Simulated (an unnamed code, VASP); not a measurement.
**InP in two plane-wave programs**

Wanted: the spread between two codes on one cell, functional and k mesh. The cell is taken from a series of runs on this material, whose earlier steps may have relaxed, scaled, displaced or heated it; both programs get it as it stands.

Main program and level: unnamed code; plane waves, with VASP 6.6.1 beside it; PBE.

## (1) The structure

Symmetry: Imm2, No. 44, orthorhombic system. The conventional cell has a = 4.213 Å, b = 4.341 Å, c = 5.866 Å, α = 90.00°, β = 90.00°, γ = 90.00°. P has 4 In at 2.58 to 2.60 Å nearest. Nearest to In lie 4 P at 2.58 to 2.60 Å. Farther neighbours are not listed.

Structure file:

```cif
data_structure
_symmetry_space_group_name_H-M 'Imm2'
_symmetry_Int_Tables_number 44
_cell_length_a 4.2133
_cell_length_b 4.3406
_cell_length_c 5.8659
_cell_angle_alpha 90.000
_cell_angle_beta 90.000
_cell_angle_gamma 90.000
_cell_volume 107.28
loop_
_atom_site_label
_atom_site_type_symbol
_atom_site_symmetry_multiplicity
_atom_site_Wyckoff_symbol
_atom_site_fract_x
_atom_site_fract_y
_atom_site_fract_z
_atom_site_occupancy
P1 P 2 b 0.00000 0.50000 0.24766 1
In1 In 2 a 0.00000 0.00000 0.00234 1
```

## (2) VASP: zone-centre phonons, PBE

Second derivatives magnify differences that forces hide, and they need a tight electronic threshold.

Lines of VASP's logs that name or quote its potential files are left out.

INCAR

```
SYSTEM = InP
PREC = Accurate
ENCUT = 500
EDIFF = 1E-08
NELM = 120
ISMEAR = 0
SIGMA = 0.01
LREAL = .FALSE.
ALGO = Normal
GGA = PE
NBANDS = 15
LORBIT = 11
LWAVE = .FALSE.
LCHARG = .FALSE.
ISIF = 2
IBRION = 8
LASPH = .TRUE.
GGA_COMPAT = .FALSE.
EFERMI = MIDGAP
KPAR = 2
```

POSCAR

```
InP
1.0
    0.0450079782      3.0242476598      2.9329433918
    3.0242476598      0.0450079782      2.9329433918
    3.0692556379      3.0692556379     -0.0000000001
P In
1 1
Direct
    0.7523386452      0.7523386452      0.7476613548
    0.9976613548      0.9976613548      0.0023386452
```

KPOINTS

```
Automatic mesh
0
Gamma
20 20 20
0 0 0
```

Potentials, in the order of the species: P and In_d (PBE family, release 64).

Started as:

```
mpirun -np 2 vasp_std
```

Numbers of over 12 decimals in the logs are rounded to 6 here.

What it wrote:

```text
[banner, memory and clock lines left out]
running    2 mpi-ranks, on    1 nodes
 distrk:  each k-point on    1 cores,    2 groups
 distr:  one band on    1 cores,    1 groups

 POSCAR found type information on POSCAR P In
 POSCAR found :  2 types and       2 ions
 LDA part: xc-table for (Slater+PW92), standard interpolation
 POSCAR, INCAR and KPOINTS ok, starting setup
 FFT: planning ... GRIDC
 FFT: planning ... GRID_SOFT
 FFT: planning ... GRID
 WAVECAR not read
 entering main loop
       N       E                     dE             d eps       ncg     rms          rms(c)
DAV:   1     0.111277452544E+03    0.11128E+03   -0.82619E+03 35207   0.127E+03
DAV:   2    -0.101609407049E+01   -0.11229E+03   -0.10787E+03 37990   0.302E+02
DAV:   3    -0.857881495121E+01   -0.75627E+01   -0.75197E+01 45445   0.791E+01
DAV:   4    -0.878361090273E+01   -0.20480E+00   -0.20471E+00 44387   0.144E+01
DAV:   5    -0.879339958806E+01   -0.97887E-02   -0.97885E-02 53631   0.265E+00    0.514E+00
DAV:   6    -0.841760523414E+01    0.37579E+00   -0.64969E-01 55499   0.128E+01    0.312E+00
DAV:   7    -0.839529168508E+01    0.22314E-01   -0.15312E-01 49354   0.300E+00    0.119E+00
DAV:   8    -0.839589577840E+01   -0.60409E-03   -0.13473E-02 44856   0.143E+00    0.280E-01
DAV:   9    -0.839660258213E+01   -0.70680E-03   -0.15779E-03 45491   0.477E-01    0.161E-01
DAV:  10    -0.839670840266E+01   -0.10582E-03   -0.19398E-04 54720   0.131E-01    0.108E-01
DAV:  11    -0.839677953786E+01   -0.71135E-04   -0.73076E-05 42267   0.648E-02    0.171E-02
DAV:  12    -0.839678366089E+01   -0.41230E-05   -0.13777E-05 47643   0.547E-02    0.139E-02
DAV:  13    -0.839678406539E+01   -0.40450E-06   -0.10677E-06 41707   0.700E-03    0.117E-02
DAV:  14    -0.839678436154E+01   -0.29615E-06   -0.36052E-07 41896   0.482E-03    0.363E-03
DAV:  15    -0.839678438534E+01   -0.23804E-07   -0.33002E-08 46124   0.179E-03    0.154E-03
DAV:  16    -0.839678439606E+01   -0.10725E-07   -0.16176E-09 29747   0.358E-04    0.364E-04
DAV:  17    -0.839678439805E+01   -0.19838E-08   -0.88684E-10 24644   0.264E-04
   1 F= -.83967844E+01 E0= -.83967844E+01  d E =-.261676E-94
 Linear response reoptimize wavefunctions to high precision
DAV:   1    -0.839678440223E+01   -0.41798E-08   -0.15189E-10 27269   0.182E-04
DAV:   2    -0.839678440224E+01   -0.13415E-10   -0.38505E-11 22446   0.596E-05
 Linear response DOF=           4
 Linear response progress:
  Degree of freedom:   1/  4
       N       E                     dE             d eps       ncg     rms          rms(c)
RMM:   1    -0.503161601485E-01   -0.50316E-01    0.37509E-02250723   0.170E+00
RMM:   2    -0.482785103293E-01    0.20376E-02   -0.50239E-04194421   0.597E-01    0.140E-01
RMM:   3    -0.488610338052E-01   -0.58252E-03   -0.13366E-03224429   0.252E-01    0.563E-02
RMM:   4    -0.491771554167E-01   -0.31612E-03   -0.17868E-04226377   0.992E-02    0.180E-02
RMM:   5    -0.492209370502E-01   -0.43782E-04   -0.13561E-05234502   0.296E-02    0.112E-02
RMM:   6    -0.492171596010E-01    0.37774E-05   -0.38480E-06223253   0.121E-02    0.365E-03
RMM:   7    -0.492187830830E-01   -0.16235E-05   -0.38441E-07225780   0.470E-03    0.169E-03
RMM:   8    -0.492219822316E-01   -0.31991E-05   -0.85893E-08223550   0.172E-03    0.354E-04
RMM:   9    -0.492217195342E-01    0.26270E-06    0.52643E-08252733   0.625E-04    0.294E-04
RMM:  10    -0.492217010982E-01    0.18436E-07   -0.57049E-08218721   0.250E-04    0.877E-05
RMM:  11    -0.492218875926E-01   -0.18649E-06    0.21239E-08248591   0.118E-04    0.549E-05
RMM:  12    -0.492218930592E-01   -0.54666E-08    0.59053E-08259527   0.471E-05    0.481E-05
 first order change of Fermi-energy   0.80152E-04
 force on displaced ion       1 direction 1 :  -6.933   0.229  -0.000
 Linear response progress:
  Degree of freedom:   2/  4
       N       E                     dE             d eps       ncg     rms          rms(c)
RMM:   1    -0.501062025966E-01   -0.50106E-01    0.36421E-02 72772   0.169E+00
RMM:   2    -0.481894560663E-01    0.19167E-02   -0.73304E-04 57303   0.584E-01    0.136E-01
RMM:   3    -0.487237909964E-01   -0.53433E-03   -0.12894E-03 65471   0.245E-01    0.545E-02
RMM:   4    -0.490213350353E-01   -0.29754E-03   -0.16610E-04 65524   0.948E-02    0.178E-02
RMM:   5    -0.490721785651E-01   -0.50844E-04   -0.13476E-05 67282   0.294E-02    0.106E-02
RMM:   6    -0.490690536902E-01    0.31249E-05   -0.35189E-06 64557   0.116E-02    0.378E-03
RMM:   7    -0.490696345261E-01   -0.58084E-06   -0.35400E-07 65459   0.448E-03    0.148E-03
RMM:   8    -0.490724511216E-01   -0.28166E-05   -0.94595E-08 64631   0.162E-03    0.369E-04
RMM:   9    -0.490723325207E-01    0.11860E-06    0.19975E-07 72500   0.581E-04    0.221E-04
RMM:  10    -0.490724121898E-01   -0.79669E-07   -0.11518E-08 66706   0.228E-04    0.711E-05
RMM:  11    -0.490725061203E-01   -0.93931E-07    0.60210E-08 72065   0.101E-04    0.458E-05
RMM:  12    -0.490725055830E-01    0.53726E-09    0.10227E-09 74207   0.394E-05    0.502E-05
 first order change of Fermi-energy  -0.57948E-01
 force on displaced ion       1 direction 3 :  -0.000  -0.000  -6.837
 Linear response progress:
  Degree of freedom:   3/  4
       N       E                     dE             d eps       ncg     rms          rms(c)
RMM:   1    -0.232834851355E+00   -0.23283E+00   -0.97643E-02161495   0.492E+00
RMM:   2    -0.235357337081E+00   -0.25225E-02   -0.13323E-02204914   0.104E+00    0.904E-02
RMM:   3    -0.235206343208E+00    0.15099E-03   -0.15744E-03226712   0.321E-01    0.456E-02
RMM:   4    -0.234920698759E+00    0.28564E-03   -0.15558E-04230822   0.112E-01    0.268E-02
RMM:   5    -0.234810560451E+00    0.11014E-03   -0.26162E-05232221   0.418E-02    0.868E-03
RMM:   6    -0.234787968149E+00    0.22592E-04   -0.28442E-06235062   0.149E-02    0.225E-03
RMM:   7    -0.234799538197E+00   -0.11570E-04    0.39157E-07244739   0.437E-03    0.114E-03
RMM:   8    -0.234801434985E+00   -0.18968E-05    0.10937E-06236362   0.180E-03    0.319E-04
RMM:   9    -0.234801424976E+00    0.10010E-07    0.44780E-07253419   0.783E-04    0.985E-05
RMM:  10    -0.234801197195E+00    0.22778E-06    0.37679E-07251362   0.356E-04    0.551E-05
RMM:  11    -0.234801356993E+00   -0.15980E-06    0.30522E-07250537   0.178E-04    0.246E-05
RMM:  12    -0.234801381493E+00   -0.24499E-07    0.14462E-07257518   0.968E-05    0.171E-05
RMM:  13    -0.234801439820E+00   -0.58327E-07    0.10667E-07232974   0.599E-05    0.163E-05
RMM:  14    -0.234801440595E+00   -0.77547E-09    0.50925E-08256767   0.347E-05    0.236E-06
 first order change of Fermi-energy  -0.95600E-05
 force on displaced ion       2 direction 1 :  -6.924   0.247  -0.000
 Linear response progress:
  Degree of freedom:   4/  4
       N       E                     dE             d eps       ncg     rms          rms(c)
RMM:   1    -0.232638392143E+00   -0.23264E+00   -0.93915E-02 47043   0.494E+00
RMM:   2    -0.235214270759E+00   -0.25759E-02   -0.12809E-02 59420   0.102E+00    0.881E-02
RMM:   3    -0.235051996929E+00    0.16227E-03   -0.15076E-03 66217   0.315E-01    0.439E-02
RMM:   4    -0.234755641671E+00    0.29636E-03   -0.14317E-04 66968   0.107E-01    0.255E-02
RMM:   5    -0.234635530138E+00    0.12011E-03   -0.24767E-05 67459   0.408E-02    0.851E-03
RMM:   6    -0.234610597857E+00    0.24932E-04   -0.33651E-06 67792   0.141E-02    0.225E-03
RMM:   7    -0.234623644267E+00   -0.13046E-04   -0.51228E-07 70029   0.412E-03    0.107E-03
RMM:   8    -0.234624935154E+00   -0.12909E-05   -0.16417E-07 68022   0.171E-03    0.317E-04
RMM:   9    -0.234624875187E+00    0.59967E-07   -0.33757E-08 72653   0.721E-04    0.124E-04
RMM:  10    -0.234624613260E+00    0.26193E-06    0.12529E-07 71458   0.313E-04    0.682E-05
RMM:  11    -0.234624745954E+00   -0.13269E-06    0.11134E-07 70246   0.162E-04    0.349E-05
RMM:  12    -0.234624747050E+00   -0.10960E-08    0.64421E-08 77102   0.848E-05    0.395E-05
 first order change of Fermi-energy   0.58822E-01
 force on displaced ion       2 direction 3 :  -0.000  -0.000  -6.843
 Linear response finished
```

Parts of OUTCAR (step 2):

```text
ion  position               nearest neighbor table
   1  0.752  0.752  0.748-   2 2.58   2 2.58   2 2.60   2 2.60
   2  0.998  0.998  0.002-   1 2.58   1 2.58   1 2.60   1 2.60

  LATTYP: Found a body centered orthorhombic cell.
 ALAT       =     4.2132811633
 B/A-ratio  =     1.0302144057
 C/A-ratio  =     1.3922372034

 Subroutine GETGRP returns: Found  4 space group operations
 (whereof  4 operations were pure point group operations)

The static configuration has the point symmetry C_2v.

 Found   1166 irreducible k-points:

   k-points           NKPTS =   1166   k-points in BZ     NKDIM =   1166   number of bands    NBANDS=     15

   dimension x,y,z NGX =    32 NGY =   32 NGZ =   32
   dimension x,y,z NGXF=    64 NGYF=   64 NGZF=   64

   ENCUT  =  500.0 eV  36.75 Ry    6.06 a.u.   7.68  7.68  7.91*2*pi/ulx,y,z

   NELECT =      18.0000    total number of electrons

 k-points in reciprocal lattice and weights: Automatic mesh
   0.00000000  0.00000000  0.00000000       0.000
   0.05000000  0.00000000  0.00000000       0.001
   0.10000000  0.00000000  0.00000000       0.001
   0.15000000  0.00000000  0.00000000       0.001
   0.20000000  0.00000000  0.00000000       0.001
   0.25000000  0.00000000  0.00000000       0.001
   0.30000000  0.00000000  0.00000000       0.001
   0.35000000  0.00000000  0.00000000       0.001
   0.40000000  0.00000000  0.00000000       0.001
[...]
0.25000000  0.25000000  0.50000000       0.000
  -0.25000000  0.25000000  0.50000000       0.000

 average (electrostatic) potential at core
       1 -83.3621       2 -96.2535

  Total       -0.4085301     -0.4085301     -0.0174600     -0.3969103      0.0000000      0.0000000
  in kB      -12.2028844    -12.2028844     -0.5215342    -11.8557978      0.0000000      0.0000000
  external PRESSURE =      -8.3091010 kB  Pullay stress =       0.0000000 kB

  energy-cutoff  :      500.00
  volume of cell :       53.64
      direct lattice vectors                 reciprocal lattice vectors
     0.045007978  3.024247660  2.932943392    -0.167828055  0.167828055  0.170477208
     3.024247660  0.045007978  2.932943392     0.167828055 -0.167828055  0.170477208
     3.069255638  3.069255638 -0.000000000     0.162905948  0.162905948 -0.170477208

 POSITION                                       TOTAL-FORCE (eV/Angst)
 -----------------------------------------------------------------------------------
      4.60388      4.60388      4.41313        -0.000000     -0.000000     -0.001722
      3.06926      3.06926      5.85217         0.000000      0.000000      0.001722
 -----------------------------------------------------------------------------------
    total drift:                               -0.000000     -0.000000      0.000018

 Eigenvectors and eigenvalues of the dynamical matrix
 ----------------------------------------------------

   1 f  =    8.472431 THz    53.233856 2PiTHz  282.609891 cm-1    35.039145 meV
             X         Y         Z           dx          dy          dz
      4.603883  4.603883  4.413133    -0.627439    0.627439    0.000000
      3.069256  3.069256  5.852169     0.326068   -0.326068   -0.000000

   2 f  =    8.277147 THz    52.006850 2PiTHz  276.095914 cm-1    34.231515 meV
             X         Y         Z           dx          dy          dz
      4.603883  4.603883  4.413133     0.000000    0.000000    0.887347
      3.069256  3.069256  5.852169    -0.000000   -0.000000   -0.461102

   3 f  =    8.192162 THz    51.472874 2PiTHz  273.261124 cm-1    33.880046 meV
             X         Y         Z           dx          dy          dz
      4.603883  4.603883  4.413133     0.627783    0.627783   -0.000000
      3.069256  3.069256  5.852169    -0.325406   -0.325406    0.000000

   4 f/i=    0.001665 THz     0.010460 2PiTHz    0.055531 cm-1     0.006885 meV
             X         Y         Z           dx          dy          dz
      4.603883  4.603883  4.413133     0.000000   -0.000000   -0.461102
      3.069256  3.069256  5.852169     0.000000   -0.000000   -0.887347

   5 f/i=    0.001969 THz     0.012371 2PiTHz    0.065677 cm-1     0.008143 meV
             X         Y         Z           dx          dy          dz
      4.603883  4.603883  4.413133     0.326068   -0.326068    0.000000
      3.069256  3.069256  5.852169     0.627439   -0.627439    0.000000

   6 f/i=    0.006739 THz     0.042342 2PiTHz    0.224787 cm-1     0.027870 meV
             X         Y         Z           dx          dy          dz
      4.603883  4.603883  4.413133     0.325406    0.325406   -0.000000
      3.069256  3.069256  5.852169     0.627783    0.627783   -0.000000

 ELASTIC MODULI CONTR FROM IONIC RELAXATION (kBar)
 Direction    XX          YY          ZZ          XY          YZ          ZX
 --------------------------------------------------------------------------------
 XX          -1.3074     -1.3074     -1.9128     14.4013      0.0000     -0.0000
 YY          -1.3074     -1.3074     -1.9128     14.4013     -0.0000      0.0000
 ZZ          -1.9128     -1.9128     -2.7986     21.0702      0.0000      0.0000
 XY          14.4013     14.4013     21.0702   -158.6344      0.0000      0.0000
 YZ           0.0000     -0.0000      0.0000      0.0000   -162.3182     24.9544
 ZX          -0.0000      0.0000      0.0000      0.0000     24.9544   -149.4451
 --------------------------------------------------------------------------------
```

[end of part 1 of 2]

[Lines on the potential files, build, host, timing and source positions are cut from VASP's logs without a mark.]

[Logs are printed without paths, hosts, clocks, repeated set-up lines and the standing remarks that a program may print on its own settings, such as how far it seeks lower states.]

[Hosts, paths, dates, database ids (printed as entryN), source tags and the programs' standing remarks are cut or masked in the printed files.]

[VASP runs that did not converge can be left out without a line of their own.]
